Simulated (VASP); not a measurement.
# YB6 (Pm-3m) in VASP: a series of runs

The runs below take YB6 through single point, with PBEsol.

Everything below comes from runs of VASP 6.6.1. Logs are shortened: lines on timing, memory, paths and dates and some standing lists are left out, and cuts for length are marked.

## 1. The cell of the first run

Symmetry: Pm-3m, No. 221, cubic system. Conventional cell: a = 4.075 Å, b = 4.075 Å, c = 4.075 Å, α = 90.00°, β = 90.00°, γ = 90.00°. Within 3.9 Å of Y (site symmetry m-3m) lie 24 B at 2.99 Å. B (site symmetry 4mm) has 5 B at 1.62 to 1.74 Å within 2.2 Å.

## 2. Single point, PBEsol

INCAR

```
  PREC = Accurate
  ENCUT = 520
  EDIFF = 1E-6
  ISMEAR = 0
  SIGMA = 0.1
  LREAL = F
  LASPH = T
  NELM = 60
  ALGO = Normal
  ISIF = 2
  LWAVE = F
  LCHARG = F
  GGA = PS
  NBANDS = 24
```

KPOINTS

```
Automatic mesh
0
Gamma
  10 10 10
```

POSCAR

```
YB6
1.0
    4.0754436862      0.0000000000      0.0000000000
    0.0000000000      4.0754436862      0.0000000000
    0.0000000000      0.0000000000      4.0754436862
Y B
1 6
Direct
    0.0000000000      0.0000000000      0.0000000000
    0.1988113126      0.5000000000      0.5000000000
    0.5000000000      0.1988113126      0.5000000000
    0.8011886874      0.5000000000      0.5000000000
    0.5000000000      0.8011886874      0.5000000000
    0.5000000000      0.5000000000      0.1988113126
    0.5000000000      0.5000000000      0.8011886874
```

Potentials or basis: VASP PAW PBE potentials, release 64 (Y_sv, B).

Run with:

```bash
cat potpaw_PBE.64/Y_sv/POTCAR potpaw_PBE.64/B/POTCAR > POTCAR
mpirun -np 1 vasp_std > vasp.out
```

OUTCAR:

```text
PREC = Accurate
   ENCUT = 520
   EDIFF = 1E-6
   ISMEAR = 0
   LREAL = F
   LASPH = T
   NELM = 60
   ISIF = 2
   GGA = PS

 ion  position               nearest neighbor table
   1  0.000  0.000  0.000-   2 2.99   3 2.99   4 2.99   5 2.99   6 2.99   7 2.99   2 2.99   3 2.99
                             4 2.99   5 2.99   2 2.99   4 2.99   6 2.99   7 2.99   2 2.99   4 2.99
   2  0.199  0.500  0.500-   4 1.62   3 1.74   5 1.74   6 1.74   7 1.74   1 2.99   1 2.99   1 2.99
                             1 2.99
   3  0.500  0.199  0.500-   5 1.62   4 1.74   2 1.74   6 1.74   7 1.74   1 2.99   1 2.99   1 2.99
                             1 2.99
   4  0.801  0.500  0.500-   2 1.62   3 1.74   5 1.74   6 1.74   7 1.74   1 2.99   1 2.99   1 2.99
                             1 2.99
   5  0.500  0.801  0.500-   3 1.62   2 1.74   4 1.74   6 1.74   7 1.74   1 2.99   1 2.99   1 2.99
                             1 2.99
   6  0.500  0.500  0.199-   7 1.62   3 1.74   4 1.74   5 1.74   2 1.74   1 2.99   1 2.99   1 2.99
                             1 2.99
   7  0.500  0.500  0.801-   6 1.62   3 1.74   4 1.74   5 1.74   2 1.74   1 2.99   1 2.99   1 2.99
                             1 2.99

  LATTYP: Found a simple cubic cell.
 ALAT       =     4.0754436862

  Lattice vectors:

 A1 = (   4.0754436862,   0.0000000000,   0.0000000000)
 A2 = (   0.0000000000,   4.0754436862,   0.0000000000)
 A3 = (   0.0000000000,   0.0000000000,   4.0754436862)

Analysis of symmetry for initial positions (statically):
=====================================================================
 Subroutine PRICEL returns:
 Original cell was already a primitive cell.

 Routine SETGRP: Setting up the symmetry group for a
 simple cubic supercell.

 Subroutine GETGRP returns: Found 48 space group operations
 (whereof 48 operations were pure point group operations)
 out of a pool of 48 trial point group operations.

The static configuration has the point symmetry O_h .

Analysis of symmetry for dynamics (positions and initial velocities):
=====================================================================
 Subroutine PRICEL returns:
 Original cell was already a primitive cell.

 Routine SETGRP: Setting up the symmetry group for a
 simple cubic supercell.

 Subroutine GETGRP returns: Found 48 space group operations
 (whereof 48 operations were pure point group operations)
 out of a pool of 48 trial point group operations.

The dynamic configuration has the point symmetry O_h .

 Subroutine INISYM returns: Found 48 space group operations
 (whereof 48 operations are pure point group operations),
 and found     1 'primitive' translations

----------------------------------------------------------------------------------------

                                     Primitive cell

  volume of cell :      67.6900

  direct lattice vectors                    reciprocal lattice vectors
     4.075443686  0.000000000  0.000000000     0.245372057  0.000000000  0.000000000
     0.000000000  4.075443686  0.000000000     0.000000000  0.245372057  0.000000000
     0.000000000  0.000000000  4.075443686     0.000000000  0.000000000  0.245372057

  length of vectors
     4.075443686  4.075443686  4.075443686     0.245372057  0.245372057  0.245372057

  position of ions in fractional coordinates (direct lattice)
     0.000000000  0.000000000  0.000000000
     0.198811313  0.500000000  0.500000000
     0.500000000  0.198811313  0.500000000
     0.801188687  0.500000000  0.500000000
     0.500000000  0.801188687  0.500000000
     0.500000000  0.500000000  0.198811313
     0.500000000  0.500000000  0.801188687

  ion indices of the primitive-cell ions
   primitive index   ion index
                 1           1
                 2           2
                 3           3
                 4           4
                 5           5
                 6           6
                 7           7

----------------------------------------------------------------------------------------

 KPOINTS: Automatic mesh

Automatic generation of k-mesh.
 Grid dimensions read from file:
 generate k-points for:   10   10   10

 Generating k-lattice:

  Cartesian coordinates                     Fractional coordinates (reciprocal lattice)
     0.024537206  0.000000000  0.000000000     0.100000000  0.000000000  0.000000000
     0.000000000  0.024537206  0.000000000     0.000000000  0.100000000  0.000000000
     0.000000000  0.000000000  0.024537206     0.000000000  0.000000000  0.100000000

  Length of vectors
     0.024537206  0.024537206  0.024537206

  Shift w.r.t. Gamma in fractional coordinates (k-lattice)
     0.000000000  0.000000000  0.000000000

 Subroutine IBZKPT returns following result:
 ===========================================

 Found     56 irreducible k-points:

 Following reciprocal coordinates:
            Coordinates               Weight
  0.000000  0.000000  0.000000      1.000000
  0.100000  0.000000  0.000000      6.000000
  0.200000  0.000000  0.000000      6.000000
  0.300000  0.000000  0.000000      6.000000
  0.400000  0.000000  0.000000      6.000000
  0.500000  0.000000  0.000000      3.000000
[... 16 lines left out ...]
  0.200000  0.100000  0.100000     24.000000
  0.300000  0.100000  0.100000     24.000000
 [... further k-points ...]
   k-points           NKPTS =     56   k-points in BZ     NKDIM =     56   number of bands    NBANDS=     24
   number of dos      NEDOS =    301   number of ions     NIONS =      7
   total plane-waves  NPLWV =  27000
   dimension x,y,z NGX =    30 NGY =   30 NGZ =   30
   dimension x,y,z NGXF=    60 NGYF=   60 NGZF=   60
   ions per type =               1   6
   NGX,Y,Z   is equivalent  to a cutoff of  12.24, 12.24, 12.24 a.u.
   NGXF,Y,Z  is equivalent  to a cutoff of  24.48, 24.48, 24.48 a.u.
 SYSTEM =  unknown system
   PREC   = accura    normal or accurate (medium, high low for compatibility)
   ISTART =      0    job   : 0-new  1-cont  2-samecut
   ICHARG =      2    charge: 1-file 2-atom 10-const
   ISPIN  =      1    spin polarized calculation?
   LNONCOLLINEAR =      F non collinear calculations
   LSORBIT =      F    spin-orbit coupling
   LASPH  =      T    aspherical Exc in radial PAW
   ENCUT  =  520.0 eV  38.22 Ry    6.18 a.u.   7.58  7.58  7.58*2*pi/ulx,y,z
   NELM   =     60;   NELMIN=  2; NELMDL= -5     # of ELM steps
   EDIFF  = 0.1E-05   stopping-criterion for ELM
   LREAL  =      F    real-space projection
   EDIFFG = 0.1E-04   stopping-criterion for IOM
   NSW    =      0    number of steps for IOM
   IBRION =     -1    ionic relax: 0-MD 1-quasi-New 2-CG
   NFREE  =      0    steps in history (QN), initial steepest desc. (CG)
   ISIF   =      2    stress and relaxation
   ISYM   =      2    0-nonsym 1-usesym 2-fastsym
   POTIM  = 0.5000    time-step for ionic-motion
   TEBEG  =    0.0;   TEEND  =   0.0 temperature during run
   PSTRESS=    0.0 pullay stress
   NELECT =      29.0000    total number of electrons
   NUPDOWN=      -1.0000    fix difference up-down
   EMIN   =  10.00;   EMAX   =-10.00  energy-range for DOS
   EFERMI =   0.00;   METHOD = LEGACY
   ISMEAR =     0;   SIGMA  =   0.10  broadening in eV -4-tet -1-fermi 0-gaus
   EFERMI_NEDOS =   21; number of points for ismear=-14 and -15
   IALGO  =     38    algorithm
   IMIX   =      4    mixing-type and parameters
     AMIX     =   0.40;   BMIX     =  1.00
     AMIX_MAG =   1.60;   BMIX_MAG =  1.00
  volume/ion in A,a.u.               =       9.67        65.26
  Fermi-wavevector in a.u.,A,eV,Ry     =   1.234144  2.332195 20.723198  1.523112
  Thomas-Fermi vector in A             =   2.368846
   LORBIT       =      0    0 simple, 1 ext, 2 COOP (PROOUT), +10 PAW based schemes
   GGA     = PS    functional components
   LHFCALC =     F    Hartree Fock is set to
   AEXX    =    0.0000 exact exchange contribution
   IVDW    =     0    specifies the selected vdW correction
   LEPSILON=     F    determine dielectric tensor
   LRPA    =     F    only Hartree local field effects (RPA)
 non-spin polarized calculation
 Gauss-broadening in eV      SIGMA  =   0.10
  energy-cutoff  :      520.00
  volume of cell :       67.69
 maximum number of plane-waves:      1856
   NGX = 15   NGY = 15   NGZ = 15

 number of electron      28.9999997 magnetization

 Free energy of the ion-electron system (eV)
  ---------------------------------------------------
  ext. energy  EPLUGINS =         0.00000000
  ---------------------------------------------------
  free energy    TOTEN  =       -51.85814287 eV

  energy without entropy =      -51.85294800  energy(sigma->0) =      -51.85554544

 E-fermi :   6.5406     XC(G=0): -11.3420

 val. band max:        6.5220781243   @ k =   0.2000   0.2000   0.0000
 cond. band min:       6.5505805163   @ k =   0.4000   0.3000   0.1000
 fundamental gap:      0.0285023920
 Fermi energy:         6.5406403385

 k-point     1 :       0.0000    0.0000    0.0000
  band No.  band energies     occupation
      1     -37.4749      2.00000
      2     -17.4293      2.00000
      3     -17.4293      2.00000
      4     -17.4293      2.00000
      5      -9.5819      2.00000
      6      -2.1085      2.00000
[... 16 lines left out ...]
     23      10.9926      0.00000
     24      12.6771      0.00000

 k-point     2 :       0.1000    0.0000    0.0000
  band No.  band energies     occupation
      1     -37.4745      2.00000
      2     -17.4410      2.00000
      3     -17.4280      2.00000
      4     -17.4280      2.00000
      5      -9.5407      2.00000
      6      -2.6128      2.00000
[... 16 lines left out ...]
     23      10.6490      0.00000
     24      13.0544      0.00000
[... 565 lines left out ...]
     23      10.7166      0.00000
     24      12.8784      0.00000

 k-point    24 :       0.3000    0.1000    0.1000
  band No.  band energies     occupation
      1     -37.4712      2.00000
      2     -17.5045      2.00000
      3     -17.4306      2.00000
      4     -17.4290      2.00000
      5      -9.2241      2.00000
      6      -3.9746      2.00000
[... 16 lines left out ...]
     23      11.6067      0.00000
     24      13.2369      0.00000

 [... further k-points ...]

------------------------ aborting loop because EDIFF is reached ----------------------------------------

  FORCE on cell =-STRESS in cart. coord.  units (eV):
  Direction    XX          YY          ZZ          XY          YZ          ZX
  --------------------------------------------------------------------------------------
  -------------------------------------------------------------------------------------
  Total        0.1001111      0.1001111      0.1001111      0.0000000     -0.0000000      0.0000000
  in kB        2.3695618      2.3695618      2.3695618      0.0000000     -0.0000000      0.0000000
  external PRESSURE =       2.3695618 kB  Pullay stress =       0.0000000 kB

 VOLUME and BASIS-vectors are now :
 -----------------------------------------------------------------------------
  energy-cutoff  :      520.00
  volume of cell :       67.69
      direct lattice vectors                 reciprocal lattice vectors
     4.075443686  0.000000000  0.000000000     0.245372057  0.000000000  0.000000000
     0.000000000  4.075443686  0.000000000     0.000000000  0.245372057  0.000000000
     0.000000000  0.000000000  4.075443686     0.000000000  0.000000000  0.245372057

 POSITION                                       TOTAL-FORCE (eV/Angst)
 -----------------------------------------------------------------------------------
      0.00000      0.00000      0.00000         0.000000      0.000000     -0.000000
      0.81024      2.03772      2.03772        -0.033419     -0.000000     -0.000000
      2.03772      0.81024      2.03772         0.000000     -0.033419     -0.000000
      3.26520      2.03772      2.03772         0.033419      0.000000     -0.000000
      2.03772      3.26520      2.03772        -0.000000      0.033419     -0.000000
      2.03772      2.03772      0.81024         0.000000     -0.000000     -0.033419
      2.03772      2.03772      3.26520        -0.000000      0.000000      0.033419
 -----------------------------------------------------------------------------------
    total drift:                               -0.000000     -0.000000     -0.000000

  FREE ENERGIE OF THE ION-ELECTRON SYSTEM (eV)
  ---------------------------------------------------
  free  energy   TOTEN  =       -51.8581428654 eV

  energy  without entropy=      -51.8529480046  energy(sigma->0) =      -51.85554544
```

It took 34 s on 1 thread of Intel Xeon 6975P-C (Granite Rapids), shared host; peak memory 0.23 GiB.

What came out:

| Property | Result |
| --- | --- |
| Free energy | -51.8581 eV |
| Pressure | 0.2 GPa |
| Largest force | 0.033 eV/Å |

Forces on the atoms (eV/Å):
```
Y    0.000  0.000  0.000
B   -0.033  0.000  0.000
B    0.000 -0.033  0.000
B    0.033  0.000  0.000
B    0.000  0.033  0.000
B    0.000  0.000 -0.033
B    0.000  0.000  0.033
```

Levels at points of the mesh, in eV from the Fermi level:
| k point | band 11 | band 12 | band 13 | band 14 | band 15 | band 16 | band 17 | band 18 |
| --- | --- | --- | --- | --- | --- | --- | --- | --- |
| (0.00, 0.00, 0.00) | -7.08 | -1.99 | -1.99 | -1.99 | 1.03 | 1.03 | 1.11 | 1.11 |
| (0.50, 0.00, 0.00) | -3.92 | -3.92 | -3.37 | -2.65 | -1.32 | 1.22 | 1.22 | 1.53 |
| (0.50, 0.50, 0.00) | -4.64 | -4.64 | -2.99 | -2.99 | 1.54 | 1.54 | 1.90 | 2.36 |
| (0.50, 0.50, 0.50) | -5.94 | -2.54 | -2.54 | -2.54 | 2.63 | 2.89 | 2.89 | 3.21 |

Caveat: the PAW data sets were made with another functional, which shifts forces and pressure a little.

## 3. Single point, PBEsol (volume scaled by 1.03, then relaxed in part)

INCAR

```
SYSTEM = YB6
ALGO = Normal
EDIFF = 1E-6
ENCUT = 520
GGA = PS
ISIF = 2
ISMEAR = 0
LASPH = .TRUE.
LCHARG = .TRUE.
LELF = .TRUE.
LREAL = .FALSE.
LVHAR = .TRUE.
LWAVE = .FALSE.
NBANDS = 24
NELM = 100
PREC = Accurate
SIGMA = 0.1
```

KPOINTS

```
k-points
0
G
  10 10 10
  0 0 0
```

POSCAR

```
YB6
1.0
    4.1157972382      0.0000000000      0.0000000000
    0.0000000000      4.1157972382      0.0000000000
    0.0000000000      0.0000000000      4.1157972382
Y B
1 6
Direct
    0.0000000000      0.0000000000      0.0000000000
    0.1991836272      0.5000000000      0.5000000000
    0.5000000000      0.1991836272      0.5000000000
    0.8008163728      0.5000000000      0.5000000000
    0.5000000000      0.8008163728      0.5000000000
    0.5000000000      0.5000000000      0.1991836272
    0.5000000000      0.5000000000      0.8008163728
```

Potentials or basis: VASP PAW PBE potentials, release 64 (Y_sv, B).

Run with:

```bash
cat potpaw_PBE.64/Y_sv/POTCAR potpaw_PBE.64/B/POTCAR > POTCAR
mpirun -np 1 vasp_std > vasp.out
```

Run time: 29 s. Hardware: 1 thread of Intel Xeon 6975P-C (Granite Rapids), shared host; peak memory 0.24 GiB.

Results (log left out):

- Free energy: -51.8296 eV
- Pressure: -4.8 GPa
- Largest force: 0.028 eV/Å

Forces in eV/Å, atoms in the order of the input:
```
Y    0.000  0.000  0.000
B   -0.028  0.000  0.000
B    0.000 -0.028  0.000
B    0.028  0.000  0.000
B    0.000  0.028  0.000
B    0.000  0.000 -0.028
B    0.000  0.000  0.028
```

Levels at points of the mesh, in eV from the Fermi level:
| k point | band 12 | band 13 | band 14 | band 15 | band 16 | band 17 |
| --- | --- | --- | --- | --- | --- | --- |
| (0.00, 0.00, 0.00) | -1.96 | -1.96 | -1.96 | 0.98 | 0.98 | 1.11 |
| (0.50, 0.00, 0.00) | -3.85 | -3.32 | -2.56 | -1.32 | 1.16 | 1.16 |
| (0.50, 0.50, 0.00) | -4.54 | -2.96 | -2.96 | 1.50 | 1.50 | 1.82 |
| (0.50, 0.50, 0.50) | -2.51 | -2.51 | -2.51 | 2.48 | 2.77 | 2.77 |

Caveat: the PAW data sets were made with another functional, which shifts forces and pressure a little.

## 4. Single point, PBEsol (volume scaled by 1.06, then relaxed in part)

INCAR

```
SYSTEM = YB6
PREC = Accurate ; ENCUT = 520
EDIFF = 1E-6 ; ISMEAR = 0
SIGMA = 0.1 ; LREAL = .FALSE.
LASPH = .TRUE. ; NELM = 100
ALGO = Normal ; ISIF = 2
LWAVE = .FALSE. ; LCHARG = .FALSE.
GGA = PS ; NBANDS = 24
```

KPOINTS

```
regular mesh
0
G
  10 10 10
  0 0 0
```

POSCAR

```
YB6
1.0
    4.1553746395      0.0000000000      0.0000000000
    0.0000000000      4.1553746395      0.0000000000
    0.0000000000      0.0000000000      4.1553746395
Y B
1 6
Direct
    0.0000000000      0.0000000000      0.0000000000
    0.1995827415      0.5000000000      0.5000000000
    0.5000000000      0.1995827415      0.5000000000
    0.8004172585      0.5000000000      0.5000000000
    0.5000000000      0.8004172585      0.5000000000
    0.5000000000      0.5000000000      0.1995827415
    0.5000000000      0.5000000000      0.8004172585
```

Run with:

```bash
cat potpaw_PBE.64/Y_sv/POTCAR potpaw_PBE.64/B/POTCAR > POTCAR
mpirun -np 1 vasp_std > vasp.out
```

It took 29 s on 1 thread of Intel Xeon 6975P-C (Granite Rapids), shared host; peak memory 0.23 GiB.

It converged, with:

| Property | Result |
| --- | --- |
| Free energy | -51.7419 eV |
| Pressure | -9.1 GPa |
| Largest force | 0.026 eV/Å |

Forces in eV/Å, atoms in the order of the input:
```
Y    0.000  0.000  0.000
B   -0.026  0.000  0.000
B    0.000 -0.026  0.000
B    0.026  0.000  0.000
B    0.000  0.026  0.000
B    0.000  0.000 -0.026
B    0.000  0.000  0.026
```

Levels at points of the mesh, in eV from the Fermi level:
```tsv
k point	band 12	band 13	band 14	band 15	band 16	band 17
(0.00, 0.00, 0.00)	-1.94	-1.94	-1.94	0.93	0.93	1.12
(0.50, 0.00, 0.00)	-3.79	-3.27	-2.48	-1.31	1.10	1.10
(0.50, 0.50, 0.00)	-4.44	-2.92	-2.92	1.46	1.46	1.75
(0.50, 0.50, 0.50)	-2.49	-2.49	-2.49	2.34	2.65	2.65
```

Caveat: the PAW data sets were made with another functional, which shifts forces and pressure a little.

[end of part 1 of 2]
